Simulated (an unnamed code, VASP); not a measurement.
# Cross-check of Ga3Ir between VASP and the unnamed code, part 2 of 2

Wanted: the spread between two codes on one cell, functional and k mesh. The cell is taken from a series of runs on this material, whose earlier steps may have relaxed, scaled, displaced or heated it; both programs get it as it stands.

VASP 6.6.1 and the unnamed code.

So far: Set-up; the unnamed code: relaxation of cell and atoms, PBE with D3(BJ).

**3. VASP: relaxation of cell and atoms, PBE with D3(BJ)**

Level of this step: PBE with D3(BJ); plane waves and PAW (Ga_d, Ir) (VASP).

The same cell, functional, mesh and smearing now go to VASP, with its own data sets.

Lines of VASP's logs that name or quote its potential files are left out.

INCAR reads:

```
SYSTEM = Ga3Ir
PREC = Accurate
ENCUT = 500
EDIFF = 1E-07
NELM = 120
ISMEAR = -1
SIGMA = 0.1
LREAL = .FALSE.
ALGO = Normal
GGA = PE
IVDW = 12
NBANDS = 119
LASPH = .TRUE.
LORBIT = 11
LWAVE = .FALSE.
LCHARG = .FALSE.
ISIF = 3
IBRION = 2
NSW = 80
EDIFFG = -0.005
GGA_COMPAT = .FALSE.
NELMIN = 4
EFERMI = MIDGAP
KPAR = 4
```

POSCAR reads:

```
Ga3Ir
1.0
    6.5209340000      0.0000000000      0.0000000000
    0.0000000000      6.5209340000      0.0000000000
    0.0000000000      0.0000000000      6.6128550000
Ga Ir
12 4
Direct
    0.0000000000      0.5000000000      0.5000000756
    0.5000000000      0.0000000000      0.0000000000
    0.5000000000      0.0000000000      0.5000000756
    0.0000000000      0.5000000000      0.0000000000
    0.3622358392      0.6377640074      0.2583728208
    0.6377640074      0.3622358392      0.2583728208
    0.1377641608      0.1377641608      0.7583727452
    0.8622358392      0.8622358392      0.7583727452
    0.6377640074      0.3622358392      0.7416273304
    0.3622358392      0.6377640074      0.7416273304
    0.8622358392      0.8622358392      0.2416272548
    0.1377641608      0.1377641608      0.2416272548
    0.1603035700      0.8396964300      0.5000000756
    0.8396964300      0.1603035700      0.5000000756
    0.3396964300      0.3396964300      0.0000000000
    0.6603035700      0.6603035700      0.0000000000
```

KPOINTS reads:

```
Automatic mesh
0
Gamma
5 5 5
0 0 0
```

PAW data sets: Ga_d and Ir (PBE family, release 64).

Started as:

```bash
$ mpirun -np 4 vasp_std
```

Numbers of over 12 decimals in the logs are rounded to 6 here.

Output:

```text
[banner, memory and clock lines left out]
running    4 mpi-ranks, on    1 nodes
 distrk:  each k-point on    1 cores,    4 groups
 distr:  one band on    1 cores,    1 groups

 POSCAR found type information on POSCAR GaIr
 POSCAR found :  2 types and      16 ions
 LDA part: xc-table for (Slater+PW92), standard interpolation
 POSCAR, INCAR and KPOINTS ok, starting setup
 FFT: planning ... GRIDC
 FFT: planning ... GRID_SOFT
 FFT: planning ... GRID
 WAVECAR not read
 entering main loop
       N       E                     dE             d eps       ncg     rms          rms(c)
DAV:   1     0.245691437381E+04    0.24569E+04   -0.75318E+04  4436   0.290E+03
DAV:   2     0.470536723809E+03   -0.19864E+04   -0.19156E+04  4284   0.805E+02
DAV:   3    -0.251643673985E+02   -0.49570E+03   -0.45179E+03  4487   0.262E+02
DAV:   4    -0.756022323204E+02   -0.50438E+02   -0.47601E+02  5160   0.810E+01
DAV:   5    -0.779735416002E+02   -0.23713E+01   -0.23400E+01  5240   0.196E+01    0.239E+01
DAV:   6    -0.763146093634E+02    0.16589E+01   -0.31184E+00  5176   0.128E+01    0.862E+00
DAV:   7    -0.757800110450E+02    0.53460E+00   -0.14786E+00  5360   0.818E+00    0.455E+00
DAV:   8    -0.756872627877E+02    0.92748E-01   -0.71173E-01  4632   0.679E+00    0.597E-01
DAV:   9    -0.756904631194E+02   -0.32003E-02   -0.13669E-01  5640   0.228E+00    0.265E-01
DAV:  10    -0.756908695575E+02   -0.40644E-03   -0.17043E-02  5048   0.158E+00    0.136E-01
DAV:  11    -0.756910852278E+02   -0.21567E-03   -0.44718E-03  6264   0.587E-01    0.463E-02
DAV:  12    -0.756912176047E+02   -0.13238E-03   -0.12314E-03  6081   0.166E-01    0.207E-02
DAV:  13    -0.756912175611E+02    0.43601E-07   -0.62442E-05  5312   0.886E-02    0.103E-02
DAV:  14    -0.756912202153E+02   -0.26542E-05   -0.12499E-05  4865   0.247E-02    0.182E-03
DAV:  15    -0.756912200037E+02    0.21166E-06   -0.18703E-06  6016   0.672E-03    0.125E-03
DAV:  16    -0.756912197994E+02    0.20424E-06   -0.21024E-07  2984   0.318E-03    0.333E-04
DAV:  17    -0.756912197615E+02    0.37970E-07   -0.66785E-08  2520   0.164E-03
   1 F= -.81831454E+02 E0= -.81800316E+02  d E =-.818315E+02
[... from here on, the cycles between the ionic steps are left out ...]
   2 F= -.81843023E+02 E0= -.81808974E+02  d E =-.115693E-01
   3 F= -.81843177E+02 E0= -.81809446E+02  d E =-.117236E-01
  11 F= -.81850857E+02 E0= -.81815258E+02  d E =-.943663E-04
  12 F= -.81850933E+02 E0= -.81814843E+02  d E =-.170155E-03
  13 F= -.81850956E+02 E0= -.81814823E+02  d E =-.232853E-04
  14 F= -.81851019E+02 E0= -.81814753E+02  d E =-.858627E-04
  15 F= -.81851112E+02 E0= -.81814582E+02  d E =-.178409E-03
  16 F= -.81851171E+02 E0= -.81814110E+02  d E =-.237658E-03
  17 F= -.81851172E+02 E0= -.81814225E+02  d E =-.238919E-03
  18 F= -.81851172E+02 E0= -.81814188E+02  d E =-.239272E-03
  19 F= -.81851172E+02 E0= -.81814205E+02  d E =-.239219E-03
  20 F= -.81851191E+02 E0= -.81814280E+02  d E =-.181676E-04
 trial-energy change:   -0.000018  1 .order   -0.000018   -0.000023   -0.000013
 step:   0.5783(harm=  0.5783)  dis= 0.00044  next Energy=   -81.851199 (dE=-0.265E-04)
 bond charge predicted
       N       E                     dE             d eps       ncg     rms          rms(c)
DAV:   1    -0.757232905491E+02    0.15921E-02   -0.53528E-03  4710   0.369E-01    0.818E-02
DAV:   2    -0.757231940287E+02    0.96520E-04   -0.66666E-04  4428   0.189E-01    0.332E-02
DAV:   3    -0.757231770378E+02    0.16991E-04   -0.84219E-05  6538   0.624E-02    0.171E-02
DAV:   4    -0.757231702254E+02    0.68124E-05   -0.18031E-05  5251   0.390E-02    0.500E-03
DAV:   5    -0.757231703756E+02   -0.15017E-06   -0.60864E-06  4860   0.202E-02    0.141E-03
DAV:   6    -0.757231705338E+02   -0.15822E-06   -0.15183E-06  4340   0.976E-03    0.665E-04
DAV:   7    -0.757231705813E+02   -0.47505E-07   -0.36080E-07  3130   0.593E-03
  21 F= -.81851201E+02 E0= -.81814360E+02  d E =-.282094E-04
 curvature:  -0.90 expect dE=-0.754E-05 dE for cont linesearch -0.707E-07
 trial: gam=-0.00188 g(F)=  0.173E-05 g(S)=  0.669E-05 ort = 0.473E-05 (trialstep = 0.320E+00)
 search vector abs. value=  0.840E-05
 reached required accuracy - stopping structural energy minimisation
```

OUTCAR, selected parts (step 3):

```text
ion  position               nearest neighbor table
   1  0.000  0.500  0.500-  14 2.45  13 2.45
   2  0.500  0.000  0.000-  15 2.45  16 2.45
   3  0.500  0.000  0.500-  13 2.45  14 2.45
   4  0.000  0.500  0.000-  15 2.45  16 2.45
   5  0.362  0.638  0.258-  13 2.45   6 2.54  15 2.59  16 2.59
   6  0.638  0.362  0.258-  14 2.45   5 2.54  15 2.59  16 2.59
   7  0.138  0.138  0.758-  15 2.45   8 2.54  14 2.59  13 2.59
   8  0.862  0.862  0.758-  16 2.45   7 2.54  14 2.59  13 2.59
   9  0.638  0.362  0.742-  14 2.45  10 2.54  15 2.59  16 2.59
  10  0.362  0.638  0.742-  13 2.45   9 2.54  15 2.59  16 2.59
  11  0.862  0.862  0.242-  16 2.45  12 2.54  14 2.59  13 2.59
  12  0.138  0.138  0.242-  15 2.45  11 2.54  14 2.59  13 2.59
  13  0.160  0.840  0.500-   3 2.45   1 2.45   5 2.45  10 2.45   7 2.59   8 2.59  12 2.59  11 2.59
                            14 2.96
  14  0.840  0.160  0.500-   1 2.45   3 2.45   6 2.45   9 2.45   7 2.59   8 2.59  12 2.59  11 2.59
                            13 2.96
  15  0.340  0.340  0.000-   2 2.45   4 2.45   7 2.45  12 2.45  10 2.59   9 2.59   5 2.59   6 2.59
                            16 2.96
  16  0.660  0.660  0.000-   2 2.45   4 2.45   8 2.45  11 2.45  10 2.59   9 2.59   5 2.59   6 2.59
                            15 2.96

  LATTYP: Found a simple tetragonal cell.
 ALAT       =     6.5209340000
 C/A-ratio  =     1.0140962936

 Subroutine GETGRP returns: Found 16 space group operations
 (whereof  8 operations were pure point group operations)

The static configuration has the point symmetry D_2h.
 The point group associated with its full space group is D_4h.

 Found     18 irreducible k-points:

   k-points           NKPTS =     18   k-points in BZ     NKDIM =     18   number of bands    NBANDS=    119

   dimension x,y,z NGX =    48 NGY =   48 NGZ =   48
   dimension x,y,z NGXF=    96 NGYF=   96 NGZF=   96

   ENCUT  =  500.0 eV  36.75 Ry    6.06 a.u.  11.89 11.89 12.06*2*pi/ulx,y,z

   NELECT =     192.0000    total number of electrons

 k-points in reciprocal lattice and weights: Automatic mesh
   0.00000000  0.00000000  0.00000000       0.008
   0.20000000  0.00000000  0.00000000       0.032
   0.40000000  0.00000000  0.00000000       0.032
   0.20000000  0.20000000  0.00000000       0.032
   0.40000000  0.20000000  0.00000000       0.064
   0.40000000  0.40000000  0.00000000       0.032
   0.00000000  0.00000000  0.20000000       0.016
   0.20000000  0.00000000  0.20000000       0.064
   0.40000000  0.00000000  0.20000000       0.064
[...]
0.40000000  0.20000000  0.40000000       0.128
   0.40000000  0.40000000  0.40000000       0.064

 Edisp (eV)   -6.12631

 average (electrostatic) potential at core
       1 -64.2766       2 -64.2766       3 -64.2766       4 -64.2766       5 -64.0907
       6 -64.0907       7 -64.0907       8 -64.0907       9 -64.0907      10 -64.0907
      11 -64.0906      12 -64.0906      13 -52.2107      14 -52.2107      15 -52.2108
      16 -52.2108

 E-fermi :   6.7702

 k-point     1 :       0.0000    0.0000    0.0000
  band No.  band energies     occupation
    ...
     95       6.0098      1.99900
     96       6.5727      1.75636
     97       6.7053      1.31364
     98       6.7053      1.31360
     99       6.7824      0.93907
    100       7.0519      0.11282
    101       8.1740      0.00000
    102       8.3135      0.00000
    103       8.6041      0.00000
    104       8.6041      0.00000
    ...

 k-point     2 :       0.2000    0.0000    0.0000
  band No.  band energies     occupation
    ...
     92       4.8218      2.00000
     93       4.9009      2.00000
     94       5.2710      2.00000
     95       6.1587      1.99559
     96       6.4312      1.93483
     97       6.9603      0.25999
     98       6.9715      0.23580
     99       7.1618      0.03909
    100       7.1702      0.03599
    101       7.7226      0.00015
    ...

 k-point     3 :       0.4000    0.0000    0.0000
  band No.  band energies     occupation
    ...
     92       4.8739      2.00000
     93       4.8787      2.00000
     94       5.1315      2.00000
     95       6.2981      1.98235
     96       6.3346      1.97469
     97       7.2851      0.01155
     98       7.3656      0.00518
     99       7.5298      0.00101
    100       7.5420      0.00089
    101       7.8555      0.00004
    ...

 Edisp (eV)   -6.12803

  Total       0.02191     0.02191    -0.03546     0.00000     0.00000     0.00000
  in kB       0.12466     0.12466    -0.20173     0.00000     0.00000     0.00000
  external pressure =        0.02 kB  Pullay stress =        0.00 kB

  energy-cutoff  :      500.00
  volume of cell :      281.65
      direct lattice vectors                 reciprocal lattice vectors
     6.535652811 -0.000000000  0.000000000     0.153006904  0.000000000  0.000000000
    -0.000000000  6.535652811  0.000000000     0.000000000  0.153006904  0.000000000
     0.000000000  0.000000000  6.593727378     0.000000000  0.000000000  0.151659288

 POSITION                                       TOTAL-FORCE (eV/Angst)
 -----------------------------------------------------------------------------------
      0.00000      3.26783      3.29686         0.000000      0.000000      0.000000
      3.26783     -0.00000      0.00000         0.000000      0.000000      0.000000
      3.26783     -0.00000      3.29686         0.000000      0.000000      0.000000
      0.00000      3.26783      0.00000         0.000000      0.000000      0.000000
      2.35254      4.18311      1.69594        -0.000140      0.000140     -0.001931
      4.18311      2.35254      1.69594         0.000140     -0.000140     -0.001931
      0.91529      0.91529      4.99280         0.000140      0.000140     -0.001931
      5.62037      5.62037      4.99280        -0.000140     -0.000140     -0.001931
      4.18311      2.35254      4.89779         0.000140     -0.000140      0.001931
      2.35254      4.18311      4.89779        -0.000140      0.000140      0.001931
      5.62037      5.62037      1.60093        -0.000140     -0.000140      0.001931
      0.91529      0.91529      1.60093         0.000140      0.000140      0.001931
      1.03835      5.49730      3.29686        -0.000843      0.000843      0.000000
      5.49730      1.03835      3.29686         0.000843     -0.000843      0.000000
      2.22948      2.22948      0.00000         0.000843      0.000843      0.000000
      4.30618      4.30618      0.00000        -0.000843     -0.000843      0.000000
 -----------------------------------------------------------------------------------
    total drift:                                0.000606      0.000606     -0.000960

  FREE ENERGIE OF THE ION-ELECTRON SYSTEM (eV)
  ---------------------------------------------------
  free  energy   TOTEN  =       -81.8512006310 eV

  energy  without entropy=      -81.7775202926  energy(sigma->0) =      -81.81436046

 reached required accuracy - stopping structural energy minimisation

 total charge
# of ion       s       p       d       tot
------------------------------------------
    1        0.967   0.662   9.993  11.622
    2        0.967   0.662   9.993  11.622
    3        0.967   0.662   9.993  11.622
    4        0.967   0.662   9.993  11.622
    5        0.893   0.757  10.001  11.651
    6        0.893   0.757  10.001  11.651
    7        0.893   0.757  10.001  11.651
    8        0.893   0.757  10.001  11.651
    9        0.893   0.757  10.001  11.651
   10        0.893   0.757  10.001  11.651
   11        0.893   0.757  10.001  11.651
   12        0.893   0.757  10.001  11.651
   13        0.645   0.713   7.249   8.607
   14        0.645   0.713   7.249   8.607
   15        0.645   0.713   7.249   8.607
   16        0.645   0.713   7.249   8.607
--------------------------------------------------
tot         13.595  11.552 148.977 174.124

[... 3 further parts left out ...]
```

The gap is under twice the smearing width, so the edge states are partly filled and the run can't tell a small gap from a semimetal.

**4. Differences**

Known differences besides the potentials themselves: the data sets hold 224 valence electrons in the unnamed code (on its default PAW (the set named soft_2) files) and 192 in VASP; the cutoff is 420 eV in the unnamed code and 500 eV in VASP. Total energies have different zeros and are not compared.

The two programs side by side:

| quantity | unnamed code | VASP | difference |
| --- | --- | --- | --- |
| volume (Å³) | 280.97 | 281.65 | -0.24 % |
| edge a after relaxation, in the typed setting (Å) | 6.536 | 6.536 | +0.01 % |
| edge c after relaxation, in the typed setting (Å) | 6.576 | 6.594 | -0.26 % |

**5. Outcome**

* difference in edge c after relaxation, in the typed setting (relaxation of cell and atoms, PBE with D3(BJ)): -0.26 %

What this shows: The difference in edge c after relaxation, in the typed setting is -0.26 % (relaxation of cell and atoms, PBE with D3(BJ)), within the 1.2 % picked in this series as the mark of a large difference, as far as the stopping tolerances let one tell. The data sets hold unlike numbers of valence electrons (224 in the unnamed code and 192 in VASP), so part of the differences may come from the potentials. How closely two codes agree says nothing of how well the functional describes the real material.

[Lines on the potential files, build, host, timing and source positions are cut from VASP's logs without a mark.]

[Logs are printed without paths, hosts, clocks, repeated set-up lines and the standing remarks that a program may print on its own settings, such as how far it seeks lower states.]

[Hosts, paths, dates, database ids (printed as entryN), source tags and the programs' standing remarks are cut or masked in the printed files.]

[VASP runs that did not converge can be left out without a line of their own.]
